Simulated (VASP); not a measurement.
# ZrIr2 (Fd-3m) in VASP: a series of runs

ZrIr2 is run at these levels: PBEsol; tasks: relaxation of cell and atoms, single point.

Everything below comes from runs of VASP 6.6.1. Logs are shortened: lines on timing, memory, paths and dates and some standing lists are left out, and cuts for length are marked.

### Step 1. The cell of the first run

It takes space group Fd-3m (No. 227, cubic). Conventional cell: a = 7.359 Å, b = 7.359 Å, c = 7.359 Å, α = 90.00°, β = 90.00°, γ = 90.00°. Zr (site symmetry -43m) has 12 Ir at 3.05 Å and 4 Zr at 3.19 Å within 4.0 Å. Ir (site symmetry -3m) has 6 Ir at 2.60 Å and 6 Zr at 3.05 Å within 3.4 Å.

### Step 2. Relaxation of cell and atoms, PBEsol, target pressure 10 GPa, at which the enthalpy is minimised

INCAR

```
SYSTEM = ZrIr2
PREC     = Accurate       ! precision mode
ENCUT    = 500            ! plane-wave cutoff, eV
EDIFF    = 1E-7           ! SCF threshold, eV
ISMEAR   = -1             ! smearing method
SIGMA    = 0.1            ! smearing width, eV
LREAL    = .False.        ! projectors in reciprocal space
LASPH    = .True.         ! aspherical terms in the spheres
NELM     = 120            ! most SCF steps
ALGO     = Normal         ! electronic algorithm
ISIF     = 3              ! what is computed and relaxed
LWAVE    = .False.        ! write WAVECAR
LCHARG   = .False.        ! write CHGCAR
GGA      = PS             ! functional
IBRION   = 2              ! ionic algorithm
NSW      = 100            ! ionic steps
EDIFFG   = -0.03          ! ionic threshold
PSTRESS  = 100.0        
GGA_COMPAT= .False.      
NELMIN   = 4
```

KPOINTS

```
Automatic mesh
0
Gamma
  5 5 5
  0 0 0
```

POSCAR

```
ZrIr2
1.0
    0.0000000000      3.6795000000      3.6795000000
    3.6795000000      0.0000000000      3.6795000000
    3.6795000000      3.6795000000      0.0000000000
Zr Ir
2 4
Direct
    0.0000000000      0.0000000000      0.0000000000
    0.2500000000      0.2500000000      0.2500000000
    0.6250000000      0.6250000000      0.6250000000
    0.1250000000      0.6250000000      0.6250000000
    0.6250000000      0.6250000000      0.1250000000
    0.6250000000      0.1250000000      0.6250000000
```

Potentials or basis: VASP PAW PBE potentials, release 64 (Zr_sv, Ir).

Run with:

```
$ cat potpaw_PBE.64/Zr_sv/POTCAR potpaw_PBE.64/Ir/POTCAR > POTCAR
$ mpirun -np 1 vasp_std > vasp.out
```

OUTCAR:

```text
SYSTEM = ZrIr2
   PREC = Accurate
   ENCUT = 500
   EDIFF = 1E-7
   ISMEAR = -1
   LREAL = .False.
   LASPH = .True.
   NELM = 120
   ISIF = 3
   GGA = PS
   IBRION = 2
   NSW = 100
   EDIFFG = -0.03
   PSTRESS = 100.0
   NELMIN = 4

 ion  position               nearest neighbor table
   1  0.000  0.000  0.000-   3 3.05   3 3.05   3 3.05   4 3.05   5 3.05   6 3.05   6 3.05   5 3.05
                             4 3.05   5 3.05   6 3.05   4 3.05   2 3.19   2 3.19   2 3.19   2 3.19
   2  0.250  0.250  0.250-   4 3.05   5 3.05   6 3.05   3 3.05   3 3.05   3 3.05   5 3.05   4 3.05
                             5 3.05   6 3.05   4 3.05   6 3.05   1 3.19   1 3.19   1 3.19   1 3.19
   3  0.625  0.625  0.625-   4 2.60   5 2.60   6 2.60   5 2.60   6 2.60   4 2.60   1 3.05   2 3.05
                             1 3.05   2 3.05   1 3.05   2 3.05
   4  0.125  0.625  0.625-   3 2.60   5 2.60   6 2.60   3 2.60   5 2.60   6 2.60   1 3.05   2 3.05
                             2 3.05   1 3.05   2 3.05   1 3.05
   5  0.625  0.625  0.125-   3 2.60   3 2.60   4 2.60   6 2.60   6 2.60   4 2.60   1 3.05   2 3.05
                             1 3.05   2 3.05   1 3.05   2 3.05
   6  0.625  0.125  0.625-   3 2.60   5 2.60   3 2.60   4 2.60   5 2.60   4 2.60   1 3.05   2 3.05
                             1 3.05   2 3.05   2 3.05   1 3.05

  LATTYP: Found a face centered cubic cell.
 ALAT       =     7.3590000000

  Lattice vectors:

 A1 = (   0.0000000000,   3.6795000000,   3.6795000000)
 A2 = (   3.6795000000,   0.0000000000,   3.6795000000)
 A3 = (   3.6795000000,   3.6795000000,   0.0000000000)

Analysis of symmetry for initial positions (statically):
=====================================================================
 Subroutine PRICEL returns:
 Original cell was already a primitive cell.

 Routine SETGRP: Setting up the symmetry group for a
 face centered cubic supercell.

 Subroutine GETGRP returns: Found 48 space group operations
 (whereof 24 operations were pure point group operations)
 out of a pool of 48 trial point group operations.

The static configuration has the point symmetry T_d .
 The point group associated with its full space group is O_h .

Analysis of symmetry for dynamics (positions and initial velocities):
=====================================================================
 Subroutine PRICEL returns:
 Original cell was already a primitive cell.

 Routine SETGRP: Setting up the symmetry group for a
 face centered cubic supercell.

 Subroutine GETGRP returns: Found 48 space group operations
 (whereof 24 operations were pure point group operations)
 out of a pool of 48 trial point group operations.

The dynamic configuration has the point symmetry T_d .
 The point group associated with its full space group is O_h .

[... 82 lines left out ...]
   PREC   = accura    normal or accurate (medium, high low for compatibility)
   ISTART =      0    job   : 0-new  1-cont  2-samecut
   ICHARG =      2    charge: 1-file 2-atom 10-const
   ISPIN  =      1    spin polarized calculation?
   LNONCOLLINEAR =      F non collinear calculations
   LSORBIT =      F    spin-orbit coupling
   LASPH  =      T    aspherical Exc in radial PAW
   ENCUT  =  500.0 eV  36.75 Ry    6.06 a.u.   9.49  9.49  9.49*2*pi/ulx,y,z
   NELM   =    120;   NELMIN=  4; NELMDL= -5     # of ELM steps
   EDIFF  = 0.1E-06   stopping-criterion for ELM
   LREAL  =      F    real-space projection
   EDIFFG = -.3E-01   stopping-criterion for IOM
   NSW    =    100    number of steps for IOM
   IBRION =      2    ionic relax: 0-MD 1-quasi-New 2-CG
   NFREE  =      1    steps in history (QN), initial steepest desc. (CG)
   ISIF   =      3    stress and relaxation
   ISYM   =      2    0-nonsym 1-usesym 2-fastsym
   POTIM  = 0.5000    time-step for ionic-motion
   TEBEG  =    0.0;   TEEND  =   0.0 temperature during run
   PSTRESS=  100.0 pullay stress
   NELECT =      60.0000    total number of electrons
   NUPDOWN=      -1.0000    fix difference up-down
   EMIN   =  10.00;   EMAX   =-10.00  energy-range for DOS
   EFERMI =   0.00;   METHOD = LEGACY
   ISMEAR =    -1;   SIGMA  =   0.10  broadening in eV -4-tet -1-fermi 0-gaus
   EFERMI_NEDOS =   21; number of points for ismear=-14 and -15
   IALGO  =     38    algorithm
   IMIX   =      4    mixing-type and parameters
     AMIX     =   0.40;   BMIX     =  1.00
     AMIX_MAG =   1.60;   BMIX_MAG =  1.00
  volume/ion in A,a.u.               =      16.61       112.06
  Fermi-wavevector in a.u.,A,eV,Ry     =   1.382483  2.612514 26.004258  1.911259
  Thomas-Fermi vector in A             =   2.507170
   LORBIT       =      0    0 simple, 1 ext, 2 COOP (PROOUT), +10 PAW based schemes
   GGA     = PS    functional components
   LHFCALC =     F    Hartree Fock is set to
   AEXX    =    0.0000 exact exchange contribution
   IVDW    =     0    specifies the selected vdW correction
   LEPSILON=     F    determine dielectric tensor
   LRPA    =     F    only Hartree local field effects (RPA)
 conjugate gradient relaxation of ions
 non-spin polarized calculation
  energy-cutoff  :      500.00
  volume of cell :       99.63
 maximum number of plane-waves:      2637
 NGX is ok and might be reduce to    40
   NGX = 19   NGY = 19   NGZ = 19

--------------------------------------- Ionic step        1  -------------------------------------------

 number of electron      60.0000002 magnetization

 Free energy of the ion-electron system (eV)
  ---------------------------------------------------
  ext. energy  EPLUGINS =         0.00000000
  ---------------------------------------------------
  free energy    TOTEN  =       -61.69537038 eV

  energy without entropy =      -61.54351243  energy(sigma->0) =      -61.61944140

------------------------ aborting loop because EDIFF is reached ----------------------------------------

  FORCE on cell =-STRESS in cart. coord.  units (eV):
  Direction    XX          YY          ZZ          XY          YZ          ZX
  --------------------------------------------------------------------------------------
  -------------------------------------------------------------------------------------
  Total       -0.6010405     -0.6010405     -0.6010405      0.0000000      0.0000000      0.0000000
  in kB       -9.6653564     -9.6653564     -9.6653564      0.0000000      0.0000000      0.0000000
  external PRESSURE =    -109.6653564 kB  Pullay stress =     100.0000000 kB
[... 113 lines left out ...]
--------------------------------------- Ionic step        4  -------------------------------------------

 number of electron      60.0000004 magnetization

 Free energy of the ion-electron system (eV)
  ---------------------------------------------------
  ext. energy  EPLUGINS =         0.00000000
  ---------------------------------------------------
  free energy    TOTEN  =       -61.59825415 eV

  energy without entropy =      -61.45649388  energy(sigma->0) =      -61.52737401

 E-fermi :  10.5639     XC(G=0): -13.2181

 val. band max:       10.3553751585   @ k =   0.4000   0.2000   0.0000
 cond. band min:      10.6648425394   @ k =  -0.4000   0.4000   0.2000
 fundamental gap:      0.3094673809
 Fermi energy:        10.5639088654

 k-point     1 :       0.0000    0.0000    0.0000
  band No.  band energies     occupation
      1     -38.5326      2.00000
      2     -38.4137      2.00000
      3     -16.7362      2.00000
      4     -16.7362      2.00000
      5     -16.7362      2.00000
      6     -16.4069      2.00000
[... 416 lines left out ...]
  energy  without entropy=      -61.4564938778  energy(sigma->0) =      -61.52737401

  enthalpy is  TOTEN    =       -55.6073899565 eV   P V=        5.9908641904

 reached required accuracy - stopping structural energy minimisation
```

OSZICAR:

```text
N       E                     dE             d eps       ncg     rms          rms(c)
DAV:   1     0.723926956812E+03    0.72393E+03   -0.27969E+04   720   0.164E+03
DAV:   2     0.217068142923E+01   -0.72176E+03   -0.70534E+03   744   0.525E+02
DAV:   3    -0.593237455157E+02   -0.61494E+02   -0.57985E+02  1044   0.145E+02
[... 50 lines left out ...]
DAV:   6    -0.615982540931E+02   -0.13368E-04   -0.32320E-05  1088   0.190E-02    0.479E-03
DAV:   7    -0.615982537636E+02    0.32948E-06   -0.12497E-06   960   0.548E-03    0.316E-03
DAV:   8    -0.615982539820E+02   -0.21841E-06   -0.66883E-08   420   0.194E-03    0.127E-03
DAV:   9    -0.615982541175E+02   -0.13546E-06   -0.35184E-08   384   0.153E-03    0.183E-04
DAV:  10    -0.615982541469E+02   -0.29437E-07   -0.16093E-08   384   0.103E-03
   4 F= -.55607390E+02 E0= -.55536510E+02  d E =-.130522E+00
```

Run time: 4.6 min. Hardware: 1 thread of Intel Xeon (Emerald Rapids), shared host; peak memory 0.25 GiB.

What came out:

```
Free energy                                                : -61.5983 eV
Relaxed volume                                             : 16.00 Å³/atom
Relaxed cell                                               : a = 5.139 Å, b = 5.139 Å, c = 5.139 Å, α = 60.00°, β = 60.00°, γ = 60.00°
Space group after relaxing (to 0.1 Å)                      : Fd-3m (No. 227)
Energy change on relaxing (the run minimises the enthalpy) : +16.2 meV/atom
Ionic steps                                                : 4
Pressure after relaxing                                    : 9.9 GPa
Band gap on the k mesh                                     : zero (bands 30 and 31 overlap by 1.28 eV)
```

Step by step:
```tsv
step	energy change (eV)	largest force (eV/Å)	pressure (GPa)	volume (Å³)
1	0.0000	0.0000	-0.97	99.63
2	2.6639	0.0000	65.72	84.12
3	0.0867	0.0000	9.32	96.16
4	0.0971	0.0000	9.89	95.98
```

Final structure:
```cif
data_structure
_symmetry_space_group_name_H-M 'P 1'
_symmetry_Int_Tables_number 1
_cell_length_a 5.1393
_cell_length_b 5.1393
_cell_length_c 5.1393
_cell_angle_alpha 60.000
_cell_angle_beta 60.000
_cell_angle_gamma 60.000
_cell_volume 95.98
loop_
_atom_site_label
_atom_site_type_symbol
_atom_site_fract_x
_atom_site_fract_y
_atom_site_fract_z
_atom_site_occupancy
Zr1 Zr 0.00000 0.00000 0.00000 1
Zr2 Zr 0.25000 0.25000 0.25000 1
Ir1 Ir 0.62500 0.62500 0.62500 1
Ir2 Ir 0.12500 0.62500 0.62500 1
Ir3 Ir 0.62500 0.62500 0.12500 1
Ir4 Ir 0.62500 0.12500 0.62500 1
```

Levels at points of the mesh, in eV from the Fermi level:
| k point | band 28 | band 29 | band 30 | band 31 | band 32 | band 33 |
| --- | --- | --- | --- | --- | --- | --- |
| (0.00, 0.00, 0.00) | -0.96 | -0.93 | -0.93 | -0.93 | 1.02 | 1.68 |

Caveat: the cell is relaxed towards a set pressure, so the run minimises the enthalpy, not the energy; the PAW data sets were made with another functional, which shifts forces and pressure a little; spin-orbit coupling is left out, which moves the levels of the heavy elements.

### Step 3. Single point, PBEsol

This run uses another cell than the first one, of 16.23 Å³/atom.

INCAR

```
SYSTEM = ZrIr2
  ALGO = Normal
  EDIFF = 1E-6
  ENCUT = 500
  GGA = PS
  GGA_COMPAT = .FALSE.
  ISIF = 2
  ISMEAR = -1
  LASPH = .TRUE.
  LCHARG = .FALSE.
  LREAL = .FALSE.
  LWAVE = .FALSE.
  NBANDS = 39
  NELM = 120
  PREC = Accurate
  SIGMA = 0.1
```

KPOINTS

```
k-points
0
G
  5 5 5
  0 0 0
```

Edit POSCAR of step 2 so:

```diff
@@ -2,5 +2,5 @@
 1.0
-    0.0000000000      3.6795000000      3.6795000000
-    3.6795000000      0.0000000000      3.6795000000
-    3.6795000000      3.6795000000      0.0000000000
+    0.0000000000      3.6513404938      3.6513404938
+    3.6513404938      0.0000000000      3.6513404938
+    3.6513404938      3.6513404938      0.0000000000
 Zr Ir
```

Potentials or basis: VASP PAW PBE potentials, release 64 (Zr_sv, Ir).

Run with:

```
$ cat potpaw_PBE.64/Zr_sv/POTCAR potpaw_PBE.64/Ir/POTCAR > POTCAR
$ mpirun -np 1 vasp_std > vasp.out
```

OUTCAR:

```text
SYSTEM = ZrIr2
   EDIFF = 1E-6
   ENCUT = 500
   GGA = PS
   ISIF = 2
   ISMEAR = -1
   LASPH = .TRUE.
   LREAL = .FALSE.
   NELM = 120
   PREC = Accurate

 ion  position               nearest neighbor table
   1  0.000  0.000  0.000-   3 3.03   5 3.03   6 3.03   3 3.03   4 3.03   5 3.03   3 3.03   4 3.03
                             6 3.03   4 3.03   5 3.03   6 3.03   2 3.16   2 3.16   2 3.16   2 3.16
   2  0.250  0.250  0.250-   4 3.03   5 3.03   6 3.03   3 3.03   4 3.03   6 3.03   3 3.03   4 3.03
                             5 3.03   3 3.03   5 3.03   6 3.03   1 3.16   1 3.16   1 3.16   1 3.16
   3  0.625  0.625  0.625-   4 2.58   5 2.58   6 2.58   5 2.58   6 2.58   4 2.58   1 3.03   2 3.03
[... 619 lines left out ...]
  Total        3.3550459      3.3550459      3.3550459      0.0000000     -0.0000000      0.0000000
  in kB       55.2105467     55.2105467     55.2105467      0.0000000     -0.0000000      0.0000000
  external PRESSURE =      55.2105467 kB  Pullay stress =       0.0000000 kB

 VOLUME and BASIS-vectors are now :
 -----------------------------------------------------------------------------
  energy-cutoff  :      500.00
  volume of cell :       97.36
      direct lattice vectors                 reciprocal lattice vectors
     0.000000000  3.651340494  3.651340494    -0.136936010  0.136936010  0.136936010
     3.651340494  0.000000000  3.651340494     0.136936010 -0.136936010  0.136936010
     3.651340494  3.651340494  0.000000000     0.136936010  0.136936010 -0.136936010

 POSITION                                       TOTAL-FORCE (eV/Angst)
 -----------------------------------------------------------------------------------
      0.00000      0.00000      0.00000        -0.000000     -0.000000     -0.000000
      1.82567      1.82567      1.82567         0.000000      0.000000      0.000000
      4.56418      4.56418      4.56418         0.000000      0.000000     -0.000000
      4.56418      2.73851      2.73851         0.000000      0.000000     -0.000000
      2.73851      2.73851      4.56418         0.000000      0.000000     -0.000000
      2.73851      4.56418      2.73851         0.000000      0.000000     -0.000000
 -----------------------------------------------------------------------------------
    total drift:                                0.000000      0.000000      0.000000

  FREE ENERGIE OF THE ION-ELECTRON SYSTEM (eV)
  ---------------------------------------------------
  free  energy   TOTEN  =       -61.6629465705 eV

  energy  without entropy=      -61.5174442464  energy(sigma->0) =      -61.59019541
```

It took 70 s on 1 thread of Intel Xeon 8481C, shared host; peak memory 0.24 GiB.

Results:

- Free energy: -61.6629 eV
- Pressure: 5.5 GPa
- Band gap on the k mesh: zero (bands 30 and 31 overlap by 1.26 eV)

Caveat: the cell stands under pressure; the PAW data sets were made with another functional, which shifts forces and pressure a little; spin-orbit coupling is left out, which moves the levels of the heavy elements.

### Step 4. Relaxation of cell and atoms, PBEsol, target pressure 20 GPa, at which the enthalpy is minimised

INCAR

```
SYSTEM = ZrIr2
ALGO = Normal ; EDIFF = 1E-7
EDIFFG = -0.03 ; ENCUT = 500
GGA = PS ; GGA_COMPAT = .FALSE.
IBRION = 2 ; ISIF = 3
ISMEAR = -1 ; LASPH = .TRUE.
LCHARG = .FALSE. ; LREAL = .FALSE.
LWAVE = .FALSE. ; NELM = 120
NELMIN = 4 ; NSW = 100
PREC = Accurate ; PSTRESS = 200.0
SIGMA = 0.1
```

KPOINTS is that of step 3.

Edit POSCAR of step 3 so:

```diff
@@ -2,5 +2,5 @@
 1.0
-    0.0000000000      3.6513404938      3.6513404938
-    3.6513404938      0.0000000000      3.6513404938
-    3.6513404938      3.6513404938      0.0000000000
+    0.0000000000      3.6795000000      3.6795000000
+    3.6795000000      0.0000000000      3.6795000000
+    3.6795000000      3.6795000000      0.0000000000
 Zr Ir
```

Run with:

```
$ cat potpaw_PBE.64/Zr_sv/POTCAR potpaw_PBE.64/Ir/POTCAR > POTCAR
$ mpirun -np 1 vasp_std > vasp.out
```

Run time: 5.2 min. Hardware: 1 thread of Intel Xeon (Emerald Rapids), shared host; peak memory 0.26 GiB.

It converged, with:

- Free energy: -61.3370 eV
- Relaxed volume: 15.53 Å³/atom
- Relaxed cell: a = 5.088 Å, b = 5.088 Å, c = 5.088 Å, α = 60.00°, β = 60.00°, γ = 60.00°
- Space group after relaxing (to 0.1 Å): Fd-3m (No. 227)
- Energy change on relaxing (the run minimises the enthalpy): +59.7 meV/atom
- Ionic steps: 5
- Pressure after relaxing: 20.0 GPa
- Band gap on the k mesh: zero (bands 30 and 31 overlap by 1.32 eV)

Step by step:
```
step  energy change (eV)  largest force (eV/Å)  pressure (GPa)  volume (Å³)
   1              0.0000                0.0000           -0.97        99.63
   2             12.0561                0.0000          186.90        71.47
   3              0.2700                0.0000           17.10        93.92
   4              0.3317                0.0000           19.16        93.37
   5              0.3584                0.0000           20.00        93.16
```

Final structure:
```yaml
crystal:
  lattice:
    - [0.00000, 3.59800, 3.59800]
    - [3.59800, 0.00000, 3.59800]
    - [3.59800, 3.59800, 0.00000]
  atoms:
    - { symbol: Zr, position: [0.00000, 0.00000, 0.00000] }
    - { symbol: Zr, position: [0.25000, 0.25000, 0.25000] }
    - { symbol: Ir, position: [0.62500, 0.62500, 0.62500] }
    - { symbol: Ir, position: [0.12500, 0.62500, 0.62500] }
    - { symbol: Ir, position: [0.62500, 0.62500, 0.12500] }
    - { symbol: Ir, position: [0.62500, 0.12500, 0.62500] }
```

Levels at points of the mesh, in eV from the Fermi level:
```csv
k point,band 26,band 27,band 28,band 29,band 30,band 31,band 32,band 33,band 34,band 35
"(0.00, 0.00, 0.00)",-1.00,-1.00,-1.00,-0.96,-0.96,-0.96,1.09,1.74,1.74,1.74
```

Caveat: the cell is relaxed towards a set pressure, so the run minimises the enthalpy, not the energy; the PAW data sets were made with another functional, which shifts forces and pressure a little; spin-orbit coupling is left out, which moves the levels of the heavy elements.

### Step 5. Overview

```tsv
task	cell	gap on the mesh (eV)	pressure (GPa)
relaxation of cell and atoms	relaxed to 10 GPa from a = 5.204 Å, angles 60.0°, 6 atoms	none	9.9
single point	a = 5.164 Å, angles 60.0°, 6 atoms	none	5.5
relaxation of cell and atoms	relaxed to 20 GPa from a = 5.204 Å, angles 60.0°, 6 atoms	none	20.0
```

Alike in all rows: level PBEsol; potentials or basis VASP PAW PBE potentials, release 64 (Zr_sv, Ir); no spin polarisation; k mesh 5 × 5 × 5; cutoff (eV) 500; smearing fermi-dirac 0.1 eV.

Caveats: the PAW data sets were made with another functional, which shifts forces and pressure a little; spin-orbit coupling is left out, which moves the levels of the heavy elements; the cell is relaxed towards a set pressure, so the run minimises the enthalpy, not the energy (at least some runs); the cell stands under pressure (at least some runs).

Absolute energies hang on the potentials; compare differences alone.

The gap in the log of VASP goes by the Fermi energy; the results here count the filled bands.